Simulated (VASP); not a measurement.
# LaSi2Ir2 (P4/nmm) in VASP: further runs, part 2 of 2

VASP 6.6.1. Earlier steps stand in the parts before.

## (3) Single point, PBEsol

This run uses another cell than the first one, of 19.04 Å³/atom.

Input file INCAR:

```
ALGO     = Normal         # electronic algorithm
EDIFF    = 1E-6           # SCF threshold, eV
ENCUT    = 500            # plane-wave cutoff, eV
GGA      = PS             # functional
GGA_COMPAT= False        
ISIF     = 2              # what is computed and relaxed
ISMEAR   = 1              # smearing method
LASPH    = True           # aspherical terms in the spheres
LCHARG   = False          # write CHGCAR
LMAXMIX  = 6              # l up to which the mixer works
LREAL    = False          # projectors in reciprocal space
LWAVE    = False          # write WAVECAR
NBANDS   = 48             # bands
NELM     = 200            # most SCF steps
PREC     = Accurate       # precision mode
SIGMA    = 0.02           # smearing width, eV
```

Input file KPOINTS:

```
k-points
0
Gamma
  7 7 3
```

Input file POSCAR:

```
LaSi2Ir2
1.0
    4.3168599270      0.0000000000      0.0000000000
    0.0000000000      4.3168599270      0.0000000000
    0.0000000000      0.0000000000     10.2156880273
La Si Ir
2 4 4
Direct
    0.0000000000      0.5000000000      0.2564410000
    0.5000000000      0.0000000000      0.7435590000
    0.5000000000      0.0000000000      0.1274900000
    0.0000000000      0.5000000000      0.8725100000
    0.5000000000      0.5000000000      0.5000000000
    0.0000000000      0.0000000000      0.5000000000
    0.5000000000      0.0000000000      0.3737290000
    0.0000000000      0.5000000000      0.6262710000
    0.5000000000      0.5000000000      0.0000000000
    0.0000000000      0.0000000000      0.0000000000
```

Potentials or basis: VASP PAW PBE potentials, release 64 (La, Si, Ir).

On the command line:

```sh
> cat potpaw_PBE.64/La/POTCAR potpaw_PBE.64/Si/POTCAR potpaw_PBE.64/Ir/POTCAR > POTCAR
> mpirun -np 1 vasp_std > vasp.out
```

OUTCAR:

```text
EDIFF = 1E-6
   ENCUT = 500
   GGA = PS
   ISIF = 2
   ISMEAR = 1
   LASPH = True
   LREAL = False
   NELM = 200
   PREC = Accurate

 ion  position               nearest neighbor table
   1  0.000  0.500  0.256-   7 3.28   7 3.28   7 3.28   7 3.28   6 3.29   5 3.29   5 3.29   6 3.29
                             3 3.32   3 3.32   3 3.32   3 3.32  10 3.39   9 3.39  10 3.39   9 3.39
   2  0.500  0.000  0.744-   8 3.28   8 3.28   8 3.28   8 3.28   6 3.29   6 3.29   5 3.29   5 3.29
                             4 3.32   4 3.32   4 3.32   4 3.32   9 3.39  10 3.39  10 3.39   9 3.39
   3  0.500  0.000  0.127-   7 2.52   9 2.52  10 2.52   9 2.52  10 2.52   1 3.32   1 3.32   1 3.32
                             1 3.32
   4  0.000  0.500  0.873-   8 2.52   9 2.52  10 2.52  10 2.52   9 2.52   2 3.32   2 3.32   2 3.32
                             2 3.32
   5  0.500  0.500  0.500-   7 2.51   8 2.51   7 2.51   8 2.51   6 3.05   6 3.05   6 3.05   6 3.05
                             1 3.29   2 3.29   2 3.29   1 3.29
   6  0.000  0.000  0.500-   7 2.51   8 2.51   8 2.51   7 2.51   5 3.05   5 3.05   5 3.05   5 3.05
                             2 3.29   1 3.29   2 3.29   1 3.29
   7  0.500  0.000  0.374-   5 2.51   6 2.51   5 2.51   6 2.51   3 2.52   1 3.28   1 3.28   1 3.28
                             1 3.28
   8  0.000  0.500  0.626-   5 2.51   6 2.51   6 2.51   5 2.51   4 2.52   2 3.28   2 3.28   2 3.28
                             2 3.28
   9  0.500  0.500  0.000-   3 2.52   4 2.52   3 2.52   4 2.52  10 3.05  10 3.05  10 3.05  10 3.05
                             1 3.39   2 3.39   2 3.39   1 3.39
  10  0.000  0.000  0.000-   3 2.52   4 2.52   4 2.52   3 2.52   9 3.05   9 3.05   9 3.05   9 3.05
                             2 3.39   1 3.39   2 3.39   1 3.39

  LATTYP: Found a simple tetragonal cell.
 ALAT       =     4.3168599270
 C/A-ratio  =     2.3664627067

  Lattice vectors:

 A1 = (   4.3168599270,   0.0000000000,   0.0000000000)
 A2 = (   0.0000000000,   4.3168599270,   0.0000000000)
 A3 = (   0.0000000000,   0.0000000000,  10.2156880273)

Analysis of symmetry for initial positions (statically):
=====================================================================
 Subroutine PRICEL returns:
 Original cell was already a primitive cell.

 Routine SETGRP: Setting up the symmetry group for a
 simple tetragonal supercell.

 Subroutine GETGRP returns: Found 16 space group operations
 (whereof  8 operations were pure point group operations)
 out of a pool of 16 trial point group operations.

The static configuration has the point symmetry D_2d.
 The point group associated with its full space group is D_4h.

Analysis of symmetry for dynamics (positions and initial velocities):
=====================================================================
 Subroutine PRICEL returns:
 Original cell was already a primitive cell.

 Routine SETGRP: Setting up the symmetry group for a
 simple tetragonal supercell.

 Subroutine GETGRP returns: Found 16 space group operations
 (whereof  8 operations were pure point group operations)
 out of a pool of 16 trial point group operations.

The dynamic configuration has the point symmetry D_2d.
 The point group associated with its full space group is D_4h.

 Subroutine INISYM returns: Found 16 space group operations
 (whereof  8 operations are pure point group operations),
 and found     1 'primitive' translations
[... 88 lines left out ...]
   k-points           NKPTS =     20   k-points in BZ     NKDIM =     20   number of bands    NBANDS=     48
   number of dos      NEDOS =    301   number of ions     NIONS =     10
   total plane-waves  NPLWV =  81920
   dimension x,y,z NGX =    32 NGY =   32 NGZ =   80
   dimension x,y,z NGXF=    64 NGYF=   64 NGZF=  160
   ions per type =               2   4   4
   NGX,Y,Z   is equivalent  to a cutoff of  12.32, 12.32, 13.02 a.u.
   NGXF,Y,Z  is equivalent  to a cutoff of  24.65, 24.65, 26.04 a.u.
 SYSTEM =  unknown system
   PREC   = accura    normal or accurate (medium, high low for compatibility)
   ISTART =      0    job   : 0-new  1-cont  2-samecut
   ICHARG =      2    charge: 1-file 2-atom 10-const
   ISPIN  =      1    spin polarized calculation?
   LNONCOLLINEAR =      F non collinear calculations
   LSORBIT =      F    spin-orbit coupling
   LASPH  =      T    aspherical Exc in radial PAW
   ENCUT  =  500.0 eV  36.75 Ry    6.06 a.u.   7.87  7.87 18.63*2*pi/ulx,y,z
   NELM   =    200;   NELMIN=  2; NELMDL= -5     # of ELM steps
   EDIFF  = 0.1E-05   stopping-criterion for ELM
   LREAL  =      F    real-space projection
   EDIFFG = 0.1E-04   stopping-criterion for IOM
   NSW    =      0    number of steps for IOM
   IBRION =     -1    ionic relax: 0-MD 1-quasi-New 2-CG
   NFREE  =      0    steps in history (QN), initial steepest desc. (CG)
   ISIF   =      2    stress and relaxation
   ISYM   =      2    0-nonsym 1-usesym 2-fastsym
   POTIM  = 0.5000    time-step for ionic-motion
   TEBEG  =    0.0;   TEEND  =   0.0 temperature during run
   PSTRESS=    0.0 pullay stress
   NELECT =      74.0000    total number of electrons
   NUPDOWN=      -1.0000    fix difference up-down
   EMIN   =  10.00;   EMAX   =-10.00  energy-range for DOS
   EFERMI =   0.00;   METHOD = LEGACY
   ISMEAR =     1;   SIGMA  =   0.02  broadening in eV -4-tet -1-fermi 0-gaus
   EFERMI_NEDOS =   21; number of points for ismear=-14 and -15
   IALGO  =     38    algorithm
   IMIX   =      4    mixing-type and parameters
     AMIX     =   0.40;   BMIX     =  1.00
     AMIX_MAG =   1.60;   BMIX_MAG =  1.00
  volume/ion in A,a.u.               =      19.04       128.47
  Fermi-wavevector in a.u.,A,eV,Ry     =   1.194770  2.257787 19.421974  1.427475
  Thomas-Fermi vector in A             =   2.330752
   LORBIT       =      0    0 simple, 1 ext, 2 COOP (PROOUT), +10 PAW based schemes
   GGA     = PS    functional components
   LHFCALC =     F    Hartree Fock is set to
   AEXX    =    0.0000 exact exchange contribution
   IVDW    =     0    specifies the selected vdW correction
   LEPSILON=     F    determine dielectric tensor
   LRPA    =     F    only Hartree local field effects (RPA)
 non-spin polarized calculation
 Methfessel and Paxton  Order N= 1 SIGMA  =   0.02
  energy-cutoff  :      500.00
  volume of cell :      190.37
 maximum number of plane-waves:      4851
 NGX is ok and might be reduce to    32
   NGX = 15   NGY = 15   NGZ = 37

 number of electron      74.0000000 magnetization

 Free energy of the ion-electron system (eV)
  ---------------------------------------------------
  ext. energy  EPLUGINS =         0.00000000
  ---------------------------------------------------
  free energy    TOTEN  =       -82.75694234 eV

  energy without entropy =      -82.75586626  energy(sigma->0) =      -82.75658364

 E-fermi :   8.3923     XC(G=0): -11.4813

 val. band max:        8.3859920649   @ k =   0.1429   0.0000   0.0000
 cond. band min:       8.3926736456   @ k =   0.4286   0.2857   0.3333
 fundamental gap:      0.0066815807
 Fermi energy:         8.3922544298

 k-point     1 :       0.0000    0.0000    0.0000
  band No.  band energies     occupation
      1     -23.7214      2.00000
      2     -23.7195      2.00000
      3      -7.7401      2.00000
      4      -7.6139      2.00000
      5      -7.3885      2.00000
      6      -7.3885      2.00000
[... 1009 lines left out ...]
     47      11.0559      0.00000
     48      11.0620      0.00000

------------------------ aborting loop because EDIFF is reached ----------------------------------------

  FORCE on cell =-STRESS in cart. coord.  units (eV):
  Direction    XX          YY          ZZ          XY          YZ          ZX
  --------------------------------------------------------------------------------------
  -------------------------------------------------------------------------------------
  Total      -16.9685640    -16.9685640    -16.6929988      0.0000000      0.0000000     -0.0000000
  in kB     -142.8078685   -142.8078685   -140.4887047      0.0000000      0.0000000     -0.0000000
  external PRESSURE =    -142.0348139 kB  Pullay stress =       0.0000000 kB

 VOLUME and BASIS-vectors are now :
 -----------------------------------------------------------------------------
  energy-cutoff  :      500.00
  volume of cell :      190.37
      direct lattice vectors                 reciprocal lattice vectors
     4.316859927  0.000000000  0.000000000     0.231649861  0.000000000  0.000000000
     0.000000000  4.316859927  0.000000000     0.000000000  0.231649861  0.000000000
     0.000000000  0.000000000 10.215688027     0.000000000  0.000000000  0.097888659

 POSITION                                       TOTAL-FORCE (eV/Angst)
 -----------------------------------------------------------------------------------
      0.00000      2.15843      2.61972        -0.000000      0.000000      0.061229
      2.15843      0.00000      7.59597         0.000000      0.000000     -0.061229
      2.15843      0.00000      1.30240        -0.000000     -0.000000     -0.200110
      0.00000      2.15843      8.91329        -0.000000     -0.000000      0.200110
      2.15843      2.15843      5.10784        -0.000000     -0.000000      0.000000
      0.00000      0.00000      5.10784        -0.000000      0.000000      0.000000
      2.15843      0.00000      3.81790        -0.000000      0.000000      0.311221
      0.00000      2.15843      6.39779         0.000000      0.000000     -0.311221
      2.15843      2.15843      0.00000        -0.000000      0.000000      0.000000
      0.00000      0.00000      0.00000         0.000000     -0.000000      0.000000
 -----------------------------------------------------------------------------------
    total drift:                                0.000000     -0.000000     -0.000000

  FREE ENERGIE OF THE ION-ELECTRON SYSTEM (eV)
  ---------------------------------------------------
  free  energy   TOTEN  =       -82.7569423355 eV

  energy  without entropy=      -82.7558662573  energy(sigma->0) =      -82.75658364
```

It took 3.4 min on 1 thread of Intel Xeon (Emerald Rapids), shared host; peak memory 0.37 GiB.

What came out:

* Free energy: -82.7569 eV
* Pressure: -14.2 GPa
* Largest force: 0.311 eV/Å
* Band gap on the k mesh: zero (bands 37 and 38 overlap by 1.60 eV)

Forces on the atoms (eV/Å):
```
La   0.000  0.000  0.061
La   0.000  0.000 -0.061
Si   0.000  0.000 -0.200
Si   0.000  0.000  0.200
Si   0.000  0.000  0.000
Si   0.000  0.000  0.000
Ir   0.000  0.000  0.311
Ir   0.000  0.000 -0.311
Ir   0.000  0.000  0.000
Ir   0.000  0.000  0.000
```

Stress tensor (GPa, compression positive):
```
-14.28   0.00   0.00
  0.00 -14.28   0.00
  0.00   0.00 -14.05
```

Levels at points of the mesh, in eV from the Fermi level:
| k point | band 34 | band 35 | band 36 | band 37 | band 38 | band 39 |
| --- | --- | --- | --- | --- | --- | --- |
| (0.00, 0.00, 0.00) | -0.63 | 0.15 | 0.15 | 0.26 | 0.90 | 1.32 |

Caveat: the cell stands under tension; the PAW data sets were made with another functional, which shifts forces and pressure a little; spin-orbit coupling is left out, which moves the levels of the heavy elements.
